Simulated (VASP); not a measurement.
# ZrPbO3 (R-3m) in VASP: further runs

The runs below take ZrPbO3 through single point, with r2SCAN.

Everything below comes from runs of VASP 6.6.1. Logs are shortened: lines on timing, memory, paths and dates and some standing lists are left out, and cuts for length are marked.

## 1. The cell of the first run

The structure is trigonal, space group R-3m (No. 166). The conventional cell has a = 5.601 Å, b = 5.601 Å, c = 8.232 Å, α = 90.00°, β = 90.00°, γ = 120.00°. Zr (site symmetry -3m) has 6 O at 2.12 Å within 2.8 Å. Pb (site symmetry -3m) has 12 O at 2.80 to 3.19 Å and 6 Zr at 3.51 Å within 3.7 Å. Within 2.9 Å of O (site symmetry 2/m) lie 2 Zr at 2.12 Å and 2 Pb at 2.80 Å and 4 O at 2.80 Å.

## 2. Single point, r2SCAN

POSCAR reads:

```
ZrPbO3
1.0
    4.2248081026      0.2640505064      0.2640505064
    0.2640505064      4.2248081026      0.2640505064
    0.2640505064      0.2640505064      4.2248081026
Zr Pb O
1 1 3
Direct
    0.0000000000      0.0000000000      0.0000000000
    0.5000000000      0.5000000000      0.5000000000
    0.5000000000      0.0000000000      0.0000000000
    0.0000000000      0.0000000000      0.5000000000
    0.0000000000      0.5000000000      0.0000000000
```

INCAR.step1 reads:

```
PREC = Accurate
ENCUT = 520
ISMEAR = 0
SIGMA = 0.05
LREAL = False
LASPH = True
NELM = 60
NBANDS = 30
GGA = PE
ALGO = Normal
EDIFF = 1E-4
LWAVE = True
LCHARG = False
```

INCAR.step2 reads:

```
PREC = Accurate
ENCUT = 520
EDIFF = 1E-6
ISMEAR = 0
SIGMA = 0.05
LREAL = False
LASPH = True
NELM = 60
ALGO = Normal
ISIF = 2
LWAVE = False
LCHARG = False
METAGGA = R2SCAN
LMIXTAU = True
NBANDS = 30
ISTART = 1
```

KPOINTS reads:

```
Automatic mesh
0
Gamma
  6 6 6
```

Potentials or basis: VASP PAW PBE potentials, release 64 (Zr_sv, Pb_d, O).

Command:

```
$ cat potpaw_PBE.64/Zr_sv/POTCAR potpaw_PBE.64/Pb_d/POTCAR potpaw_PBE.64/O/POTCAR > POTCAR
$ cp INCAR.step1 INCAR
$ mpirun -np 1 vasp_std > vasp.out
$ cp INCAR.step2 INCAR
$ mpirun -np 1 vasp_std > vasp.out
```

OUTCAR:

```text
PREC = Accurate
   ENCUT = 520
   EDIFF = 1E-6
   ISMEAR = 0
   LREAL = False
   LASPH = True
   NELM = 60
   ISIF = 2
   METAGGA = R2SCAN
   ISTART = 1

 ion  position               nearest neighbor table
   1  0.000  0.000  0.000-   4 2.12   4 2.12   5 2.12   3 2.12   5 2.12   3 2.12   2 3.51   2 3.51
                             2 3.51   2 3.51   2 3.51   2 3.51
   2  0.500  0.500  0.500-   3 2.80   5 2.80   3 2.80   4 2.80   4 2.80   5 2.80   1 3.51   1 3.51
                             1 3.51   1 3.51   1 3.51   1 3.51
   3  0.500  0.000  0.000-   1 2.12   1 2.12   2 2.80   2 2.80
   4  0.000  0.000  0.500-   1 2.12   1 2.12   2 2.80   2 2.80
   5  0.000  0.500  0.000-   1 2.12   1 2.12   2 2.80   2 2.80

  LATTYP: Found a trigonal (rhomboedric) cell.
 ALAT       =     4.2412791518
 COS(alpha) =     0.1279069767

  Lattice vectors:

 A1 = (   4.2248081026,   0.2640505064,   0.2640505064)
 A2 = (   0.2640505064,   4.2248081026,   0.2640505064)
 A3 = (   0.2640505064,   0.2640505064,   4.2248081026)

Analysis of symmetry for initial positions (statically):
=====================================================================
 Subroutine PRICEL returns:
 Original cell was already a primitive cell.

 Routine SETGRP: Setting up the symmetry group for a
 trigonal (rhombohedral) supercell.

 Subroutine GETGRP returns: Found 12 space group operations
 (whereof 12 operations were pure point group operations)
 out of a pool of 12 trial point group operations.

The static configuration has the point symmetry D_3d.

Analysis of symmetry for dynamics (positions and initial velocities):
=====================================================================
 Subroutine PRICEL returns:
 Original cell was already a primitive cell.

 Routine SETGRP: Setting up the symmetry group for a
 trigonal (rhombohedral) supercell.

 Subroutine GETGRP returns: Found 12 space group operations
 (whereof 12 operations were pure point group operations)
 out of a pool of 12 trial point group operations.

The dynamic configuration has the point symmetry D_3d.

 Subroutine INISYM returns: Found 12 space group operations
 (whereof 12 operations are pure point group operations),
 and found     1 'primitive' translations

----------------------------------------------------------------------------------------

                                     Primitive cell
[... 96 lines left out ...]
   NELM   =     60;   NELMIN=  2; NELMDL=  0     # of ELM steps
   EDIFF  = 0.1E-05   stopping-criterion for ELM
   LREAL  =      F    real-space projection
   EDIFFG = 0.1E-04   stopping-criterion for IOM
   NSW    =      0    number of steps for IOM
   IBRION =     -1    ionic relax: 0-MD 1-quasi-New 2-CG
   NFREE  =      0    steps in history (QN), initial steepest desc. (CG)
   ISIF   =      2    stress and relaxation
   ISYM   =      2    0-nonsym 1-usesym 2-fastsym
   POTIM  = 0.5000    time-step for ionic-motion
   TEBEG  =    0.0;   TEEND  =   0.0 temperature during run
   PSTRESS=    0.0 pullay stress
   NELECT =      44.0000    total number of electrons
   NUPDOWN=      -1.0000    fix difference up-down
   EMIN   =  10.00;   EMAX   =-10.00  energy-range for DOS
   EFERMI =   0.00;   METHOD = LEGACY
   ISMEAR =     0;   SIGMA  =   0.05  broadening in eV -4-tet -1-fermi 0-gaus
   EFERMI_NEDOS =   21; number of points for ismear=-14 and -15
   IALGO  =     38    algorithm
   IMIX   =      4    mixing-type and parameters
     AMIX     =   0.40;   BMIX     =  1.00
     AMIX_MAG =   1.60;   BMIX_MAG =  1.00
  volume/ion in A,a.u.               =      14.91       100.63
  Fermi-wavevector in a.u.,A,eV,Ry     =   1.373158  2.594892 25.654625  1.885562
  Thomas-Fermi vector in A             =   2.498700
   LORBIT       =      0    0 simple, 1 ext, 2 COOP (PROOUT), +10 PAW based schemes
   METAGGA = R2SCAN    functional components
   LHFCALC =     F    Hartree Fock is set to
   AEXX    =    0.0000 exact exchange contribution
   IVDW    =     0    specifies the selected vdW correction
   LEPSILON=     F    determine dielectric tensor
   LRPA    =     F    only Hartree local field effects (RPA)
 non-spin polarized calculation
 Gauss-broadening in eV      SIGMA  =   0.05
  energy-cutoff  :      520.00
  volume of cell :       74.56
 maximum number of plane-waves:      2044
   NGX = 15   NGY = 15   NGZ = 15

 number of electron      43.9999993 magnetization

 Free energy of the ion-electron system (eV)
  ---------------------------------------------------
  ext. energy  EPLUGINS =         0.00000000
  ---------------------------------------------------
  free energy    TOTEN  =      -109.63584511 eV

  energy without entropy =     -109.63584511  energy(sigma->0) =     -109.63584511

 E-fermi :   5.4316     XC(G=0): -11.3816

 val. band max:        5.0606379601   @ k =   0.5000   0.5000   0.5000
 cond. band min:       7.0017588960   @ k =   0.5000   0.0000   0.0000
 fundamental gap:      1.9411209358
 Fermi energy:         5.4315819163

 k-point     1 :       0.0000    0.0000    0.0000
  band No.  band energies     occupation
      1     -44.0601      2.00000
      2     -21.5040      2.00000
      3     -21.5040      2.00000
      4     -21.3278      2.00000
      5     -12.8533      2.00000
      6     -12.3757      2.00000
[... 781 lines left out ...]
     29      14.1172      0.00000
     30      16.2576      0.00000

 [... further k-points ...]

------------------------ aborting loop because EDIFF is reached ----------------------------------------

  FORCE on cell =-STRESS in cart. coord.  units (eV):
  Direction    XX          YY          ZZ          XY          YZ          ZX
  --------------------------------------------------------------------------------------
  -------------------------------------------------------------------------------------
  Total       -2.5341547     -2.5341547     -2.5341547     -3.7527910     -3.7527910     -3.7527910
  in kB      -54.4537341    -54.4537341    -54.4537341    -80.6397041    -80.6397041    -80.6397041
  external PRESSURE =     -54.4537341 kB  Pullay stress =       0.0000000 kB

 VOLUME and BASIS-vectors are now :
 -----------------------------------------------------------------------------
  energy-cutoff  :      520.00
  volume of cell :       74.56
      direct lattice vectors                 reciprocal lattice vectors
     4.224808103  0.264050506  0.264050506     0.238450453 -0.014026497 -0.014026497
     0.264050506  4.224808103  0.264050506    -0.014026497  0.238450453 -0.014026497
     0.264050506  0.264050506  4.224808103    -0.014026497 -0.014026497  0.238450453

 POSITION                                       TOTAL-FORCE (eV/Angst)
 -----------------------------------------------------------------------------------
      0.00000      0.00000      0.00000         0.000000      0.000000      0.000000
      2.37645      2.37645      2.37645        -0.000000     -0.000000     -0.000000
      2.11240      0.13203      0.13203         0.000000      0.000000      0.000000
      0.13203      0.13203      2.11240         0.000000      0.000000     -0.000000
      0.13203      2.11240      0.13203         0.000000      0.000000      0.000000
 -----------------------------------------------------------------------------------
    total drift:                                0.000000      0.000000     -0.000000

  FREE ENERGIE OF THE ION-ELECTRON SYSTEM (eV)
  ---------------------------------------------------
  free  energy   TOTEN  =      -109.6358451132 eV

  energy  without entropy=     -109.6358451132  energy(sigma->0) =     -109.63584511
```

OUTCAR.step1:

```text
PREC = Accurate
   ENCUT = 520
   ISMEAR = 0
   LREAL = False
   LASPH = True
[... 1026 lines left out ...]
      2.37645      2.37645      2.37645         0.000000      0.000000     -0.000000
      2.11240      0.13203      0.13203        -0.000000     -0.000000     -0.000000
      0.13203      0.13203      2.11240        -0.000000     -0.000000      0.000000
      0.13203      2.11240      0.13203        -0.000000     -0.000000     -0.000000
 -----------------------------------------------------------------------------------
    total drift:                                0.000000      0.000000     -0.000000

  FREE ENERGIE OF THE ION-ELECTRON SYSTEM (eV)
  ---------------------------------------------------
  free  energy   TOTEN  =       -38.5440627427 eV

  energy  without entropy=      -38.5440627427  energy(sigma->0) =      -38.54406274
```

Run time: 2.5 min. Hardware: 1 thread of Intel Xeon 8259CL, shared host; peak memory 0.23 GiB.

What came out:

* Free energy: -109.6358 eV
* Pressure: -5.4 GPa
* Band gap on the k mesh: 1.94 eV (least direct gap 2.15 eV)

Stress tensor (GPa, compression positive):
```
-5.45 -8.06 -8.06
-8.06 -5.45 -8.06
-8.06 -8.06 -5.45
```

Caveat: the cell stands under tension; the PAW data sets were made with another functional, which shifts forces and pressure a little; spin-orbit coupling is left out, which moves the levels of the heavy elements. A k mesh can miss the band edges.

## 3. Single point, r2SCAN

Changes to POSCAR since step 2:

```diff
@@ -2,5 +2,5 @@
 1.0
-    4.2248081026      0.2640505064      0.2640505064
-    0.2640505064      4.2248081026      0.2640505064
-    0.2640505064      0.2640505064      4.2248081026
+    4.3494683476      0.8228723901      0.8228723901
+    0.8228723901      4.3494683476      0.8228723901
+    0.8228723901      0.8228723901      4.3494683476
 Zr Pb O
```

INCAR.step1 reads:

```
ALGO = Normal
EDIFF = 1E-4
ENCUT = 520
GGA = PE
ISMEAR = 0
LASPH = T
LCHARG = F
LREAL = F
LWAVE = T
NBANDS = 30
NELM = 80
PREC = Accurate
SIGMA = 0.05
```

INCAR.step2 reads:

```
ALGO = Normal
EDIFF = 1E-7
ENCUT = 520
ISIF = 2
ISMEAR = 0
ISTART = 1
LASPH = T
LCHARG = F
LMIXTAU = T
LREAL = F
LWAVE = F
METAGGA = R2SCAN
NBANDS = 30
NELM = 80
PREC = Accurate
SIGMA = 0.05
```

KPOINTS reads:

```
k-points
0
Gamma
  6 6 6
```

Potentials or basis: VASP PAW PBE potentials, release 64 (Zr_sv, Pb_d, O).

Command:

```
$ cat potpaw_PBE.64/Zr_sv/POTCAR potpaw_PBE.64/Pb_d/POTCAR potpaw_PBE.64/O/POTCAR > POTCAR
$ cp INCAR.step1 INCAR
$ mpirun -np 1 vasp_std > vasp.out
$ cp INCAR.step2 INCAR
$ mpirun -np 1 vasp_std > vasp.out
```

It took 5.1 min on 1 thread of Intel Xeon 8259CL, shared host; peak memory 0.26 GiB.

Results (log left out):

- Free energy: -104.4384 eV
- Pressure: -2.8 GPa
- Band gap on the k mesh: zero (bands 22 and 23 overlap by 0.25 eV)

Stress tensor (GPa, compression positive):
```
 -2.85 -21.94 -21.94
-21.94  -2.85 -21.94
-21.94 -21.94  -2.85
```

Levels at points of the mesh, in eV from the Fermi level:
| k point | band 19 | band 20 | band 21 | band 22 | band 23 | band 24 | band 25 | band 26 |
| --- | --- | --- | --- | --- | --- | --- | --- | --- |
| (0.00, 0.00, 0.00) | -2.48 | -1.05 | 0.08 | 0.08 | 1.07 | 1.07 | 2.15 | 2.89 |
| (0.50, 0.00, 0.00) | -2.34 | -1.95 | -0.84 | -0.20 | 0.00 | 1.83 | 2.42 | 4.11 |
| (0.50, 0.50, 0.00) | -2.30 | -2.04 | -0.51 | 0.00 | 1.37 | 2.41 | 2.69 | 3.51 |
| (0.50, 0.50, 0.50) | -4.46 | -0.96 | 0.10 | 0.10 | 1.65 | 2.93 | 2.93 | 5.56 |

Caveat: the PAW data sets were made with another functional, which shifts forces and pressure a little; spin-orbit coupling is left out, which moves the levels of the heavy elements.

## 4. Single point, r2SCAN

Changes to POSCAR since step 3:

```diff
@@ -2,5 +2,5 @@
 1.0
-    4.3494683476      0.8228723901      0.8228723901
-    0.8228723901      4.3494683476      0.8228723901
-    0.8228723901      0.8228723901      4.3494683476
+    4.2113764277     -0.1006130887     -0.1006130887
+   -0.1006130887      4.2113764277     -0.1006130887
+   -0.1006130887     -0.1006130887      4.2113764277
 Zr Pb O
```

INCAR.step1 reads:

```
PREC     = Accurate       # precision mode
ENCUT    = 520            # plane-wave cutoff, eV
ISMEAR   = 0              # smearing method
SIGMA    = 0.05           # smearing width, eV
LREAL    = False          # projectors in reciprocal space
LASPH    = True           # aspherical terms in the spheres
NELM     = 60             # most SCF steps
NBANDS   = 30             # bands
GGA      = PE             # functional
ALGO     = Normal         # electronic algorithm
EDIFF    = 1E-4           # SCF threshold, eV
LWAVE    = True           # write WAVECAR
LCHARG   = False          # write CHGCAR
```

INCAR.step2 reads:

```
PREC     = Accurate       # precision mode
ENCUT    = 520            # plane-wave cutoff, eV
EDIFF    = 1E-6           # SCF threshold, eV
ISMEAR   = 0              # smearing method
SIGMA    = 0.05           # smearing width, eV
LREAL    = False          # projectors in reciprocal space
LASPH    = True           # aspherical terms in the spheres
NELM     = 60             # most SCF steps
ALGO     = Normal         # electronic algorithm
ISIF     = 2              # what is computed and relaxed
LWAVE    = False          # write WAVECAR
LCHARG   = True           # write CHGCAR
METAGGA  = R2SCAN         # meta-GGA
LMIXTAU  = True         
LELF     = True           # ELF
LVHAR    = True         
NBANDS   = 30             # bands
ISTART   = 1
```

KPOINTS reads:

```
Automatic mesh
0
Gamma
  6 6 6
```

Command:

```
$ cat potpaw_PBE.64/Zr_sv/POTCAR potpaw_PBE.64/Pb_d/POTCAR potpaw_PBE.64/O/POTCAR > POTCAR
$ cp INCAR.step1 INCAR
$ mpirun -np 1 vasp_std > vasp.out
$ cp INCAR.step2 INCAR
$ mpirun -np 1 vasp_std > vasp.out
```

It took 2.7 min on 1 thread of Intel Xeon 8259CL, shared host; peak memory 0.23 GiB.

Results (log left out):

```
Free energy            : -110.2100 eV
Pressure               : -5.4 GPa
Band gap on the k mesh : 2.54 eV (least direct gap 2.71 eV)
```

Stress tensor (GPa, compression positive):
```
-5.41  3.31  3.31
 3.31 -5.41  3.31
 3.31  3.31 -5.41
```

Levels at points of the mesh, in eV from the valence-band top:
```tsv
k point	band 19	band 20	band 21	band 22	band 23	band 24	band 25	band 26
(0.00, 0.00, 0.00)	-1.02	-0.53	-0.53	-0.46	3.92	4.06	4.06	6.47
(0.50, 0.00, 0.00)	-1.26	-0.70	-0.46	-0.17	2.54	4.11	5.22	5.38
(0.50, 0.50, 0.00)	-2.05	-1.55	-0.99	-0.03	4.46	4.60	4.81	5.90
(0.50, 0.50, 0.50)	-3.61	-0.09	-0.09	0.00	5.66	5.66	6.28	7.08
```

Caveat: the cell stands under tension; the PAW data sets were made with another functional, which shifts forces and pressure a little; spin-orbit coupling is left out, which moves the levels of the heavy elements. A k mesh can miss the band edges.

## 5. The runs side by side

| cell | gap on the mesh (eV) | pressure (GPa) |
| --- | --- | --- |
| a = 4.241 Å, angles 82.7°, 5 atoms | 1.94 | -5.4 |
| a = 4.502 Å, angles 67.3°, 5 atoms | none | -2.8 |
| a = 4.214 Å, angles 92.7°, 5 atoms | 2.54 | -5.4 |

Alike in all rows: task single point; level r2SCAN; potentials or basis VASP PAW PBE potentials, release 64 (Zr_sv, Pb_d, O); no spin polarisation; k mesh 6 × 6 × 6; cutoff (eV) 520; smearing gaussian 0.05 eV.

Caveats: the PAW data sets were made with another functional, which shifts forces and pressure a little; spin-orbit coupling is left out, which moves the levels of the heavy elements; the cell stands under tension (at least some runs).

Absolute energies hang on the potentials; compare differences alone.
